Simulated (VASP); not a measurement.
# CdS (P6_3mc) in VASP: a series of runs, part 2 of 2

VASP 6.6.1.

**3. Relaxation of shape and atoms at fixed volume, LDA (24.56 Å³/atom)**

The input, INCAR:

```
PREC     = Accurate       # precision mode
ENCUT    = 600            # plane-wave cutoff, eV
EDIFF    = 1E-6           # SCF threshold, eV
ISMEAR   = 0              # smearing method
SIGMA    = 0.01           # smearing width, eV
LREAL    = False          # projectors in reciprocal space
LASPH    = True           # aspherical terms in the spheres
NELM     = 60             # most SCF steps
ALGO     = Normal         # electronic algorithm
ISIF     = 4              # what is computed and relaxed
LWAVE    = False          # write WAVECAR
LCHARG   = False          # write CHGCAR
IBRION   = 2              # ionic algorithm
NSW      = 80             # ionic steps
EDIFFG   = -0.001         # ionic threshold
```

The input, KPOINTS:

```
regular mesh
0
Gamma
  9 9 4
```

The input, POSCAR:

```
CdS
1.0
    4.1138687276      0.0000000000      0.0000000000
   -2.0569343638      3.5627148259      0.0000000000
    0.0000000000      0.0000000000      6.7039830085
Cd S
2 2
Direct
    0.3333333333      0.6666666667     -0.0005357035
    0.6666666667      0.3333333333      0.4994642965
    0.3333333333      0.6666666667      0.3755357035
    0.6666666667      0.3333333333      0.8755357035
```

Potentials or basis: VASP PAW LDA potentials, release 64 (Cd, S).

On the command line:

```sh
$ cat potpaw_LDA.64/Cd/POTCAR potpaw_LDA.64/S/POTCAR > POTCAR
$ mpirun -np 1 vasp_std > vasp.out
```

OUTCAR:

```text
PREC = Accurate
   ENCUT = 600
   EDIFF = 1E-6
   ISMEAR = 0
   LREAL = False
   LASPH = True
   NELM = 60
   ISIF = 4
   IBRION = 2
   NSW = 80
   EDIFFG = -0.001

 ion  position               nearest neighbor table
   1  0.333  0.667  0.999-   4 2.52   4 2.52   4 2.52   3 2.52
   2  0.667  0.333  0.499-   3 2.52   3 2.52   3 2.52   4 2.52
   3  0.333  0.667  0.376-   2 2.52   2 2.52   2 2.52   1 2.52
   4  0.667  0.333  0.876-   1 2.52   1 2.52   1 2.52   2 2.52

  LATTYP: Found a hexagonal cell.
 ALAT       =     4.1138687276
 C/A-ratio  =     1.6296054766

  Lattice vectors:

 A1 = (   4.1138687276,   0.0000000000,   0.0000000000)
 A2 = (  -2.0569343638,   3.5627148259,   0.0000000000)
 A3 = (   0.0000000000,   0.0000000000,   6.7039830085)

Analysis of symmetry for initial positions (statically):
=====================================================================
 Subroutine PRICEL returns:
 Original cell was already a primitive cell.

 Routine SETGRP: Setting up the symmetry group for a
 hexagonal supercell.

 Subroutine GETGRP returns: Found 12 space group operations
 (whereof  6 operations were pure point group operations)
 out of a pool of 24 trial point group operations.

The static configuration has the point symmetry C_3v.
 The point group associated with its full space group is C_6v.

Analysis of symmetry for dynamics (positions and initial velocities):
=====================================================================
 Subroutine PRICEL returns:
 Original cell was already a primitive cell.

 Routine SETGRP: Setting up the symmetry group for a
 hexagonal supercell.

 Subroutine GETGRP returns: Found 12 space group operations
 (whereof  6 operations were pure point group operations)
 out of a pool of 24 trial point group operations.

The dynamic configuration has the point symmetry C_3v.
 The point group associated with its full space group is C_6v.

 Subroutine INISYM returns: Found 12 space group operations
 (whereof  6 operations are pure point group operations),
 and found     1 'primitive' translations

----------------------------------------------------------------------------------------

                                     Primitive cell

  volume of cell :      98.2572

  direct lattice vectors                    reciprocal lattice vectors
     4.113868728  0.000000000  0.000000000     0.243080192  0.140342414  0.000000000
    -2.056934364  3.562714826  0.000000000     0.000000000  0.280684829  0.000000000
     0.000000000  0.000000000  6.703983008     0.000000000  0.000000000  0.149165056

  length of vectors
     4.113868728  4.113868728  6.703983008     0.280684829  0.280684829  0.149165056

  position of ions in fractional coordinates (direct lattice)
     0.333333333  0.666666667  0.999464297
     0.666666667  0.333333333  0.499464297
     0.333333333  0.666666667  0.375535703
     0.666666667  0.333333333  0.875535703

  ion indices of the primitive-cell ions
   primitive index   ion index
                 1           1
                 2           2
                 3           3
                 4           4

[... 63 lines left out ...]
   ISTART =      0    job   : 0-new  1-cont  2-samecut
   ICHARG =      2    charge: 1-file 2-atom 10-const
   ISPIN  =      1    spin polarized calculation?
   LNONCOLLINEAR =      F non collinear calculations
   LSORBIT =      F    spin-orbit coupling
   LASPH  =      T    aspherical Exc in radial PAW
   ENCUT  =  600.0 eV  44.10 Ry    6.64 a.u.   8.22  8.22 13.39*2*pi/ulx,y,z
   NELM   =     60;   NELMIN=  2; NELMDL= -5     # of ELM steps
   EDIFF  = 0.1E-05   stopping-criterion for ELM
   LREAL  =      F    real-space projection
   EDIFFG = -.1E-02   stopping-criterion for IOM
   NSW    =     80    number of steps for IOM
   IBRION =      2    ionic relax: 0-MD 1-quasi-New 2-CG
   NFREE  =      1    steps in history (QN), initial steepest desc. (CG)
   ISIF   =      4    stress and relaxation
   ISYM   =      2    0-nonsym 1-usesym 2-fastsym
   POTIM  = 0.5000    time-step for ionic-motion
   TEBEG  =    0.0;   TEEND  =   0.0 temperature during run
   PSTRESS=    0.0 pullay stress
   NELECT =      36.0000    total number of electrons
   NUPDOWN=      -1.0000    fix difference up-down
   EMIN   =  10.00;   EMAX   =-10.00  energy-range for DOS
   EFERMI =   0.00;   METHOD = LEGACY
   ISMEAR =     0;   SIGMA  =   0.01  broadening in eV -4-tet -1-fermi 0-gaus
   EFERMI_NEDOS =   21; number of points for ismear=-14 and -15
   IALGO  =     38    algorithm
   IMIX   =      4    mixing-type and parameters
     AMIX     =   0.40;   BMIX     =  1.00
     AMIX_MAG =   1.60;   BMIX_MAG =  1.00
  volume/ion in A,a.u.               =      24.56       165.77
  Fermi-wavevector in a.u.,A,eV,Ry     =   1.171442  2.213705 18.670960  1.372277
  Thomas-Fermi vector in A             =   2.307886
   LORBIT       =      0    0 simple, 1 ext, 2 COOP (PROOUT), +10 PAW based schemes
   GGA     = CA    functional components
   LHFCALC =     F    Hartree Fock is set to
   AEXX    =    0.0000 exact exchange contribution
   IVDW    =     0    specifies the selected vdW correction
   LEPSILON=     F    determine dielectric tensor
   LRPA    =     F    only Hartree local field effects (RPA)
 conjugate gradient relaxation of ions
 non-spin polarized calculation
 Gauss-broadening in eV      SIGMA  =   0.01
  energy-cutoff  :      600.00
  volume of cell :       98.26
 maximum number of plane-waves:      3306
 NGX is ok and might be reduce to    36
   NGX = 17   NGY = 17   NGZ = 27

--------------------------------------- Ionic step        1  -------------------------------------------

 number of electron      36.0000000 magnetization

 Free energy of the ion-electron system (eV)
  ---------------------------------------------------
  ext. energy  EPLUGINS =         0.00000000
  ---------------------------------------------------
  free energy    TOTEN  =       -14.81004575 eV

  energy without entropy =      -14.81004575  energy(sigma->0) =      -14.81004575

------------------------ aborting loop because EDIFF is reached ----------------------------------------

  FORCE on cell =-STRESS in cart. coord.  units (eV):
  Direction    XX          YY          ZZ          XY          YZ          ZX
  --------------------------------------------------------------------------------------
  -------------------------------------------------------------------------------------
  Total       -0.8598615     -0.8598615     -0.8638312      0.0000000      0.0000000      0.0000000
  in kB      -14.0208607    -14.0208607    -14.0855915      0.0000000      0.0000000      0.0000000
  external PRESSURE =     -14.0424376 kB  Pullay stress =       0.0000000 kB
[... 95 lines left out ...]
  FREE ENERGIE OF THE ION-ELECTRON SYSTEM (eV)
  ---------------------------------------------------
  free  energy   TOTEN  =       -14.8100475632 eV

  energy  without entropy=      -14.8100475632  energy(sigma->0) =      -14.81004756

[... ionic steps 4 to 11 ...]

--------------------------------------- Ionic step       12  -------------------------------------------

 number of electron      36.0000000 magnetization

------------------------ aborting loop because EDIFF is reached ----------------------------------------
[... 71 lines left out ...]
--------------------------------------- Ionic step       14  -------------------------------------------

 number of electron      36.0000000 magnetization

 Free energy of the ion-electron system (eV)
  ---------------------------------------------------
  ext. energy  EPLUGINS =         0.00000000
  ---------------------------------------------------
  free energy    TOTEN  =       -14.81004794 eV

  energy without entropy =      -14.81004794  energy(sigma->0) =      -14.81004794

 E-fermi :   1.2631     XC(G=0):  -9.6251

 val. band max:        1.2132576599   @ k =   0.0000   0.0000   0.0000
 cond. band min:       2.2023052323   @ k =   0.0000   0.0000   0.0000
 fundamental gap:      0.9890475723
 Fermi energy:         1.2630637099

 k-point     1 :       0.0000    0.0000    0.0000
  band No.  band energies     occupation
      1     -11.2094      2.00000
      2     -10.7507      2.00000
      3      -6.5851      2.00000
      4      -6.5761      2.00000
      5      -6.5761      2.00000
      6      -6.4892      2.00000
[... 589 lines left out ...]
     21       6.0538      0.00000
     22       7.8222      0.00000

 [... further k-points ...]

------------------------ aborting loop because EDIFF is reached ----------------------------------------

  FORCE on cell =-STRESS in cart. coord.  units (eV):
  Direction    XX          YY          ZZ          XY          YZ          ZX
  --------------------------------------------------------------------------------------
  -------------------------------------------------------------------------------------
  Total       -0.8654253     -0.8654253     -0.8697223      0.0000000      0.0000000     -0.0000000
  in kB      -14.1115847    -14.1115847    -14.1816506      0.0000000      0.0000000     -0.0000000
  external PRESSURE =     -14.1349400 kB  Pullay stress =       0.0000000 kB
[... 19 lines left out ...]
  FREE ENERGIE OF THE ION-ELECTRON SYSTEM (eV)
  ---------------------------------------------------
  free  energy   TOTEN  =       -14.8100479354 eV

  energy  without entropy=      -14.8100479354  energy(sigma->0) =      -14.81004794

 reached required accuracy - stopping structural energy minimisation
```

Run time: 5.6 min. Hardware: 1 thread of Intel Xeon Platinum 8259CL at 2.50GHz (Skylake/Cascade Lake), shared host; peak memory 0.26 GiB.

Results:

```
Free energy               : -14.8100 eV
Energy gained by relaxing : 0.0 meV/atom
Ionic steps               : 14
Pressure after relaxing   : -1.4 GPa
Band gap on the k mesh    : 0.99 eV
```

Final structure:
```
Cd S
1.0
     4.11430    0.00000    0.00000
    -2.05715    3.56308    0.00000
     0.00000    0.00000    6.70259
Cd S
2 2
Direct
  0.33333 0.66667 0.99940
  0.66667 0.33333 0.49940
  0.33333 0.66667 0.37560
  0.66667 0.33333 0.87560
```
